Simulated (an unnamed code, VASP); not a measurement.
# Cu3Sn in VASP and in the unnamed code

```
Cu Sn
1.0
     5.42376    0.00000    0.00000
    -2.71188    4.69712    0.00000
     0.00000    0.00000    4.19261
Cu Sn
6 2
Direct
  0.15530 0.84470 0.75000
  0.31060 0.15530 0.25000
  0.84470 0.68940 0.25000
  0.15530 0.31060 0.75000
  0.68940 0.84470 0.75000
  0.84470 0.15530 0.25000
  0.33333 0.66667 0.25000
  0.66667 0.33333 0.75000
```

The cell comes from a database or a generator and needn't be the stable form of this composition.

Alike in both runs: functional LDA; k mesh 9 × 9 × 8; occupations gaussian, width 0.1 eV; no spin polarisation.

The unnamed code relaxed the structure, and its values are those at the end. VASP's run is a single point on that final structure, the one shown.

|  | VASP | unnamed code |
| --- | --- | --- |
| version | VASP 6.6.1 | unnamed code |
| potentials or method | VASP PAW LDA potentials, release 64 (Cu, Sn_d) | scalar-relativistic, plane waves, PAW |
| plane-wave cutoff (eV) | 520 | 420 |
| valence electrons in the cell | 94 | 142 |

```csv
,VASP,unnamed code,unnamed code less VASP
gap on the k mesh at the Fermi level (eV),none,none,-
pressure (GPa),0.6,0.0,-0.59
rms of the force components (eV/Å),0.005,0.000,-0.0047
```

A gap of «none» marks a metal or a gap that the smearing closes. The two sets of potentials don't hold the same shells in valence. The unnamed code warned: «pseudo_functional_mismatch».

How long it took:

|  | VASP | unnamed code |
| --- | --- | --- |
| wall time | not given | 89 s |
| run on | 1 core | 4 threads |
| processor | Intel Xeon 6975P-C (Granite Rapids) | AMD EPYC 7R43 (Zen 3) |
| launch command | `mpirun -np 1 vasp_std > vasp.out` | `dft run input.yaml --threads 4 --pin off --max-ram 10240MiB --backend cpu --events-out ev --progress --plain --runs-dir out` |

Each run was timed once on a host shared with other jobs, which can slow it. The unnamed code's time covers its whole relaxation, of 7 steps. The unnamed code was a development build. These times show the scale of the cost.
